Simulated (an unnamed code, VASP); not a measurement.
# Cross-check of Na2W4O13 (P-1) between VASP and the unnamed code, part 2 of 2

Aim: how closely do two programs agree when they are given the same cell, functional and k mesh? The cell is taken from a series of runs on this material, whose earlier steps may have relaxed, scaled, displaced or heated it; both programs get it as it stands.

VASP 6.6.1 and the unnamed code.

So far. Step 2 (VASP: single point, HSE06): The run ends at a pressure of -1.30 GPa, with forces up to 0.63 eV/Å.

## 3. The unnamed code: single point, HSE06

Level of this step: the unnamed code beside VASP: Kohn-Sham DFT, plane waves, HSE06 (unnamed code).

The unnamed code runs on its default PAW (the set named soft_2) files.

The same cell, functional, mesh and smearing now go to the unnamed code.

File input.yaml:

```yaml
crystal:
  lattice:
    - [3.8455788984, -0.0141068829, -0.0037996437]
    - [-0.0241979302, 8.3079879271, -0.0699444243]
    - [1.8987638445, 0.8539157225, 8.2407187026]
  atoms:
    - { symbol: Na, position: [0.2891331663, 0.3092015284, 0.4251808939] }
    - { symbol: Na, position: [0.7108668337, 0.6907984716, 0.5748191061] }
    - { symbol: W, position: [0.0370490863, 0.3666070967, 0.8273780874] }
    - { symbol: W, position: [0.9629509137, 0.6333929033, 0.1726219126] }
    - { symbol: W, position: [0.1469554239, 0.9754965985, 0.8068108395] }
    - { symbol: W, position: [0.8530445761, 0.0245034015, 0.1931891605] }
    - { symbol: O, position: [0.0016536681, 0.1547416572, 0.995202316] }
    - { symbol: O, position: [0.3921663706, 0.011495344, 0.1840907766] }
    - { symbol: O, position: [0.5630879463, 0.3554353869, 0.8441655156] }
    - { symbol: O, position: [0.4369120537, 0.6445646131, 0.1558344844] }
    - { symbol: O, position: [0.0, 0.5, 0.0] }
    - { symbol: O, position: [0.1594149005, 0.5079336251, 0.6572529206] }
    - { symbol: O, position: [0.8405850995, 0.4920663749, 0.3427470794] }
    - { symbol: O, position: [0.178285698, 0.8443399842, 0.6557556449] }
    - { symbol: O, position: [0.8476710557, 0.8125489244, 0.3058591843] }
    - { symbol: O, position: [0.6078336294, 0.988504656, 0.8159092234] }
    - { symbol: O, position: [0.9983463319, 0.8452583428, 0.004797684] }
    - { symbol: O, position: [0.821714302, 0.1556600158, 0.3442443551] }
    - { symbol: O, position: [0.1523289443, 0.1874510756, 0.6941408157] }
basis:
  ecutwfc: 420
  xc_grid: 2
hamiltonian:
  xc: hse06
kpoints:
  mp_grid: { grid: [5, 3, 3] }
scf:
  occupations: { method: fermi_dirac, width: 0.01 }
  max_iter: 150
output:
  forces: true
  stress: true
checkpoint:
  write: "../hse06.run"
  compress: false
  write_wavefunctions: false
  write_every: 100000
```

Launch:

```console
$ dft run input.yaml --threads 4 --pin off --max-ram 15073MiB --backend cpu --events-out ev --progress --plain --runs-dir out
```

Numbers of over 12 decimals in the logs are rounded to 6 here.

What it wrote:

```text
Warning: output.stress: scf.convergence.dr2_threshold = 1e-7 eV (the SCF's general default) is looser than the 1.6e-9 eV advised for a printed stress (1e-10 eV for each atom of the cell: 19, of which 16 are counted). What an SCF threshold leaves in a stress goes as its square root, and in the free energy as the threshold itself, and one threshold admits the most on a small cell: [figures from the program's tests cut] [...]
Warning: output.stress: scf.exx.energy_threshold = 1e-6 eV is looser than the 1.6e-7 eV advised for a stress under a hybrid functional (1e-8 eV for each atom of the cell: 19, of which 16 are counted). Every SCF of the exchange loop can meet its threshold on dr2 while the loop round them stops early: no threshold on dr2 bounds what that leaves in the stress. Set scf.exx.energy_threshold to 1.6e-7 eV or tighter. The threshold is the loop's pass mark: a loop that does not reach it within its budget of cycles ends unconverged, and scf.exx.energy_threshold's page has the law
Engine: dft, aarch64-unknown-linux-gnu
Pseudopotentials: kind: paw
Pseudopotential: Na, paw, valence charge 9, recommended cutoff 420 eV (normal), Na.paw
Pseudopotential: W, paw, valence charge 14, recommended cutoff 420 eV (normal), W.paw
Pseudopotential: O, paw, valence charge 6, recommended cutoff 420 eV (normal), O.paw
Functional definition: HSE06
  parameter a = 0.25
  parameter omega = 0.11/bohr
  exchange = pbe_x - a*pbe_x_sr(omega) + a*exact_x_sr(omega)
  correlation = pbe_c
Crystal: 19 atoms, lattice volume = 263.572 Å³
Basis set: ecut = 420 eV, 5161 PW (Γ), exchange–correlation on 54×120×120 points (8 copies of the dense FFT grid, shifted against one another)
Bands: 95, of which v1, the nominal top of the filled ones, is band 76 counted from 1 (75 counted from 0)
Symmetry: 2 space group operations
Space group: P-1 (ITA 2), of the structure as read, at distance tolerance 6.4e-5 Å
k-points: 23 of 45
Non-local potential: Na, projectors of the file, l = 0: 3, l = 1: 2, l = 2: 1
Non-local potential: W, projectors of the file, l = 0: 3, l = 1: 2, l = 2: 2, l = 3: 1
Non-local potential: O, projectors of the file, l = 0: 2, l = 1: 2, l = 2: 1
PAW form: soft (Blöchl's): semilocal exchange-correlation on the pseudo side does not see the compensation charge
PAW frozen core: Na, regenerated for the run's functional, and the local potential with it (the file was generated under x = pbe(κ = 0.804, μ = 0.219515), c = pbe(β = 0.066725))
PAW frozen core: W, regenerated for the run's functional, and the local potential with it (the file was generated under x = pbe(κ = 0.804, μ = 0.219515), c = pbe(β = 0.066725))
PAW frozen core: O, regenerated for the run's functional, and the local potential with it (the file was generated under x = pbe(κ = 0.804, μ = 0.219515), c = pbe(β = 0.066725))
PAW one-centre angular grid: Na, 110 points (default); XC on 96 Gauss nodes
PAW one-centre angular grid: W, 590 points (default); XC on 64 Gauss nodes
PAW one-centre angular grid: O, 110 points (default); XC on 96 Gauss nodes
Initial density: superposition of atomic densities (neutral atoms: chi_scale 0, normalization atom), corrected by the library's trained network
Initial wavefunctions: pseudopotential atomic-orbital guess
Functional: x = pbe(κ = 0.804, μ = 0.219515), c = pbe(β = 0.066725), warm-up for x = pbe(κ = 0.804, μ = 0.219515) + 0.25 (exact − pbe) at short range (hse, ω = 0.207870 Å⁻¹), c = pbe(β = 0.066725); HSE06 as pw.x's `hse` composes it (authors' and Libxc's form: `xc: wpbeh`)
SCF iter   1: F=—  HF=-51898.080009 eV  |F-HF|=—  |Δ(HF+E_count)|=         —  Δρ=5.39e-3  dr2=7.84e-2  ethr=1.77e-3  ⟨swp⟩=9.2  Hψ=9270  notcnv=0
preconditioner: auto → none  [insulator: Δε(μ)=2.076 eV  Ē_g=13.440 eV  σ=0.010 eV  W_gap=1.00  n_scr=72 (ndim 8)  ℏωp=24.6 eV  f_vac=0.187  D(μ)=0.00/eV (n_scr^D=0)]
SCF iter   2: F=—  HF=-51898.080587 eV  |F-HF|=—  |Δ(HF+E_count)|=   5.78e-4  Δρ=5.13e-3  dr2=6.87e-2  ethr=5.16e-5  ⟨swp⟩=6.3  Hψ=6871  notcnv=0  defer=6
iter 3 solved again at ethr=1.53e-6 eV; its pass at ethr=4.52e-5 eV (dr2=2.32e-3 eV) is discarded
SCF iter   3: F=—  HF=-51898.066590 eV  |F-HF|=—  |Δ(HF+E_count)|=   1.40e-2  Δρ=1.38e-3  dr2=2.40e-3  ethr=1.53e-6  ⟨swp⟩=3.2  Hψ=9777  notcnv=0  defer=4
[...]
Frozen-core exchange: fock
SCF iter   1: F=—  HF=-51897.753731 eV  |F-HF|=—  |Δ(HF+E_count)|=         —  Δρ=8.36e-5  dr2=1.13e-5  ethr=4.08e-7  ⟨swp⟩=6.7  Hψ=5043  notcnv=0
preconditioner: auto → none  [insulator: Δε(μ)=3.181 eV  Ē_g=15.577 eV  σ=0.010 eV  W_gap=1.00  n_scr=72 (ndim 8)  ℏωp=24.6 eV  f_vac=0.193  D(μ)=0.00/eV (n_scr^D=0)]
SCF iter   2: F=—  HF=-51897.753729 eV  |F-HF|=—  |Δ(HF+E_count)|=   1.70e-6  Δρ=3.34e-5  dr2=1.92e-6  ethr=6.79e-9  ⟨swp⟩=3.0  Hψ=5609  notcnv=0
SCF iter   3: F=—  HF=-51897.753731 eV  |F-HF|=—  |Δ(HF+E_count)|=   2.33e-6  Δρ=1.96e-5  dr2=6.75e-7  ethr=1.05e-9  ⟨swp⟩=4.7  Hψ=5416  notcnv=0  defer=3
SCF iter   4: F=—  HF=-51897.753731 eV  |F-HF|=—  |Δ(HF+E_count)|=   1.62e-7  Δρ=7.15e-6  dr2=1.34e-7  ethr=4.23e-10  ⟨swp⟩=3.4  Hψ=4554  notcnv=0
SCF iter   5: F=—  HF=-51897.753731 eV  |F-HF|=—  |Δ(HF+E_count)|=   1.96e-8  Δρ=3.60e-6  dr2=3.62e-8  ethr=6.68e-11  ⟨swp⟩=3.3  Hψ=5269  notcnv=0
SCF iter   6: F=—  HF=-51897.753731 eV  |F-HF|=—  |Δ(HF+E_count)|=   8.50e-8  Δρ=4.04e-6  dr2=3.66e-8  ethr=1.47e-11  ⟨swp⟩=5.6  Hψ=5988  notcnv=0  defer=6
SCF iter   7: F=—  HF=-51897.753731 eV  |F-HF|=—  |Δ(HF+E_count)|=   7.52e-9  Δρ=1.70e-6  dr2=7.72e-9  ethr=1.47e-11  ⟨swp⟩=4.0  Hψ=5127  notcnv=0
SCF iter   8: F=-51897.753731 eV  HF=-51897.753731 eV  |F-HF|=4.87e-10  |Δ(HF+E_count)|=   1.52e-9  Δρ=6.02e-7  dr2=9.19e-10  ethr=4.19e-12  ⟨swp⟩=3.0  Hψ=4091  notcnv=0
SCF 3 converged in 8 iterations: F = -51897.753731 eV  dr2 = 9.19e-10
  Residual-converged pass: ⟨swp⟩=3.0  Hψ=4399  notcnv=0  max |occ|·‖R‖ = 1.3e-6 eV (tolerance 1.4e-6 eV)  dr2=8.69e-10  dr2_onsite=8.88e-11  max |Δocc| = 0.0e0
hybrid outer 2: dexx = +2.923e-6 eV, tail = 4.08e-8 eV, Δε = 2.20e-3 eV (about 4.34e-5 eV left of the loop's levels), ΔF = 2.81e-2 eV/Å (tail 2.60e-3)
Exchange kernel: α = 0.2500, screened, ω = 0.2079 Å⁻¹, Wigner–Seitz truncation, v(0) = 1046.0737 eV·Å³, q-mesh 5×3×3, nearest image of the exchange supercell L = 19.23 Å, pair-density grid 20×45×45, without the augmentation charges, whose exchange is taken in its separable form by FFT convolution over the k-point mesh (sized by the pseudopotential files, 25×60×60 at the most), smooth part of the exact exchange by density-matrix convolution
Frozen-core exchange: fock
SCF iter   1: F=—  HF=-51897.753731 eV  |F-HF|=—  |Δ(HF+E_count)|=         —  Δρ=2.56e-6  dr2=8.30e-9  ethr=1.34e-10  ⟨swp⟩=9.6  Hψ=5909  notcnv=0
preconditioner: auto → none  [insulator: Δε(μ)=3.182 eV  Ē_g=15.577 eV  σ=0.010 eV  W_gap=1.00  n_scr=72 (ndim 8)  ℏωp=24.6 eV  f_vac=0.193  D(μ)=0.00/eV (n_scr^D=0)]
SCF iter   2: F=-51897.753731 eV  HF=-51897.753731 eV  |F-HF|=4.00e-10  |Δ(HF+E_count)|=   1.85e-9  Δρ=5.51e-7  dr2=6.34e-10  ethr=5.00e-12  ⟨swp⟩=3.4  Hψ=5036  notcnv=0
SCF 4 converged in 2 iterations: F = -51897.753731 eV  dr2 = 6.34e-10
  Residual-converged pass: ⟨swp⟩=3.0  Hψ=4732  notcnv=0  max |occ|·‖R‖ = 6.3e-7 eV (tolerance 6.7e-7 eV)  dr2=6.51e-10  dr2_onsite=2.56e-11  max |Δocc| = 0.0e0
hybrid outer 3: dexx = +1.297e-9 eV, tail = 1.34e-9 eV, Δε = 4.68e-5 eV (about 9.37e-6 eV left of the loop's levels), ΔF = 2.49e-4 eV/Å (tail 3.08e-4)
hybrid SCF converged: 3 outer / 19 inner (+5 warm-up), last move |dexx| = 1.30e-9 eV, tail = 1.34e-9 eV
Stability not checked: this state was not tested for a lower state beside it, because the functional holds exact exchange (a hybrid, or Hartree-Fock), whose exchange loop this test does not read (fock_operator; see scf.lower_state_search)
Free energy (F): -51897.753731 eV
Frozen-core exchange: fock
Harris-Foulkes:  -51897.753731 eV  (|F-HF|=4.00e-10)
Internal energy: -51897.753731 eV  (E = F + TS)
E sigma→0 (E₀):  -51897.753731 eV
Fermi energy:    5.975148 eV
--- Per-component energies (eV) ---
  E_band       = -2128.105821
  E_kinetic    = 4308.318439
  E_local      = -14122.498089  (includes V_loc(G=0)·N_el)
  E_nonlocal   = 833.108130
  E_hartree    = 5244.281620
  E_xc         = -1673.411876
  E_vxc        = -1799.931788  (∫ρ·V_xc dr)
  E_exx        = -497.732104  (= α·E_x^exact, valence–valence)
  E_paw        = -36749.217803  (= ΣΔE_a)
  E_vpaw       = -840.233057  (= ΣTr[D̂ρ^β])
  E_aug_tail   = 0.031420  (compensation charges beyond the density's cutoff)
  E_ewald      = -9228.527714
  E_core_change = -12.105755  (= ΣΔE_core)
  E_smearing   = -0.000000  (= −TS)
  E_closure    = 0.000001  (closes the sum)
  Σ components = -51897.753731   (vs F -51897.753731, Δ=0.00e0)
--- Forces (eV/Å), atoms counted from 1 ---
  atom   1  Na     0.00054352     0.00137182     0.01022732
  atom   2  Na    -0.00054352    -0.00137182    -0.01022732
  atom   3  W     -0.39494155     0.50160164    -0.63107514
  atom   4  W      0.39494155    -0.50160164     0.63107514
  atom   5  W      0.35640991    -0.47309303    -0.59274596
  atom   6  W     -0.35640991     0.47309303     0.59274596
  atom   7  O     -0.02364272    -0.16883684     0.12658261
  atom   8  O      0.52928697     0.06418267     0.01283827
  atom   9  O      0.54053322     0.02683057    -0.02864677
  atom  10  O     -0.54053322    -0.02683057     0.02864677
  atom  11  O      0.00000000     0.00000000     0.00000000
  atom  12  O     -0.09221910    -0.55467251     0.75553466
  atom  13  O      0.09221910     0.55467251    -0.75553466
  atom  14  O      0.10783995     0.65280213     0.64305759
  atom  15  O     -0.00727598     0.04967147    -0.28281589
  atom  16  O     -0.52928697    -0.06418267    -0.01283827
  atom  17  O      0.02364272     0.16883684    -0.12658261
  atom  18  O     -0.10783995    -0.65280213    -0.64305759
  atom  19  O      0.00727598    -0.04967147     0.28281589
  max |Σ_I F_I| component: 5.55e-17 eV/Å
--- Stress (GPa, compression-positive) ---
       -2.362965      -0.309023       0.064134
       -0.309023      -2.191440      -0.003273
        0.064134      -0.003273      -2.839675
  P = ⅓ Tr σ = -2.4647 GPa (-24.647 kbar)
--- Band table (eV; the first three rows and the last of 23) ---
  k-point 0: bands = [... 72 lower, 3.4079, 3.4374, 3.5302, 3.8044, 7.5598]
  k-point 1: bands = [... 72 lower, 3.3979, 3.4580, 3.5223, 3.6684, 7.5636]
  k-point 2: bands = [... 72 lower, 3.4478, 3.5111, 3.6125, 3.7545, 7.6524]
  k-point 22: bands = [... 72 lower, 3.9041, 4.1278, 4.2934, 4.3680, 9.1595]
  guard bands above this table: 18 of the run's 95 bands. The solve was not asked for them (output.publish_guard_bands: true or output.eigenvalues: true publishes all)
```

The job ended after 5.6 min (4 threads of Arm Neoverse V1, shared host; peak memory 8.9 GiB).

In the SCF lines HF is the Harris–Foulkes energy and dr2 the Hartree energy of the density residual, in eV; the loop may stop once dr2 is under the threshold and the program's other checks hold. Hψ counts applications of the Hamiltonian.

The run ends at a pressure of -2.46 GPa, with forces up to 0.94 eV/Å.

## 4. Differences

Known differences besides the potentials themselves: exact exchange at q = 0 is treated differently, which shows on coarse meshes; VASP keeps PBE cores, the unnamed code makes them for the functional; the data sets hold 152 valence electrons in the unnamed code (on its default PAW (the set named soft_2) files) and 116 in VASP; the cutoff is 420 eV in the unnamed code and 520 eV in VASP; VASP takes a coarser grid for exact exchange (PRECFOCK = Fast). Total energies have different zeros and are not compared.

Both answers:

| quantity | unnamed code | VASP | difference |
| --- | --- | --- | --- |
| pressure (GPa) | -2.46 | -1.30 | -1.16 |
| gap on the k mesh (eV) | 3.182 | 2.995 | +0.187 |

Forces on 7 of the 19 atoms, those with the largest forces and the largest differences (eV/Å; atoms numbered as in POSCAR):

| atom | unnamed code x, y, z | VASP x, y, z |
| --- | --- | --- |
| W3 | -0.395, 0.502, -0.631 | -0.365, 0.325, -0.402 |
| W4 | 0.395, -0.502, 0.631 | 0.365, -0.325, 0.402 |
| W5 | 0.356, -0.473, -0.593 | 0.329, -0.311, -0.350 |
| O12 | -0.092, -0.555, 0.756 | -0.060, -0.364, 0.490 |
| O13 | 0.092, 0.555, -0.756 | 0.060, 0.364, -0.490 |
| O14 | 0.108, 0.653, 0.643 | 0.066, 0.400, 0.384 |
| O18 | -0.108, -0.653, -0.643 | -0.066, -0.400, -0.384 |

The forces differ by 132 meV/Å r.m.s., which is 53.0 % of the r.m.s. force of 0.250 eV/Å (both taken over all components). A gap on the mesh is an upper bound, since the band edges may lie between its points; neither run holds spin-orbit coupling, which can move the band edges of a compound of W. VASP's last cycles still show a density residual of 1e-02, so its state may not be settled.

## 5. What came out

- r.m.s. force difference (single point, HSE06): 53 % of the r.m.s. force
- difference in pressure (single point, HSE06): -1.2 GPa
- difference in gap on the k mesh (single point, HSE06): 0.19 eV

In words: The r.m.s. force difference is 53 % of the r.m.s. force (single point, HSE06), beyond the 3 % picked in this series as the mark of a large difference. The data sets hold unlike numbers of valence electrons (152 in the unnamed code and 116 in VASP), so part of the differences may come from the potentials. By the marks of this series, far apart in the single point, HSE06 pair: the r.m.s. force difference, 53 % of the r.m.s. force, the difference in pressure, -1.2 GPa and the difference in gap on the k mesh, 0.19 eV. What causes the difference of the single point, HSE06 pair stays open here. Such differences can come from data sets, numerical settings and the points named under the comparisons, not from the functional's error against experiment.

[Lines on the potential files, build, host, timing and source positions are cut from VASP's logs without a mark.]

[Logs are printed without paths, hosts, clocks, repeated set-up lines and the standing remarks that a program may print on its own settings, such as how far it seeks lower states.]

[Hosts, paths, dates, database ids (printed as entryN), source tags and the programs' standing remarks are cut or masked in the printed files.]

[VASP runs that did not converge can be left out without a line of their own.]
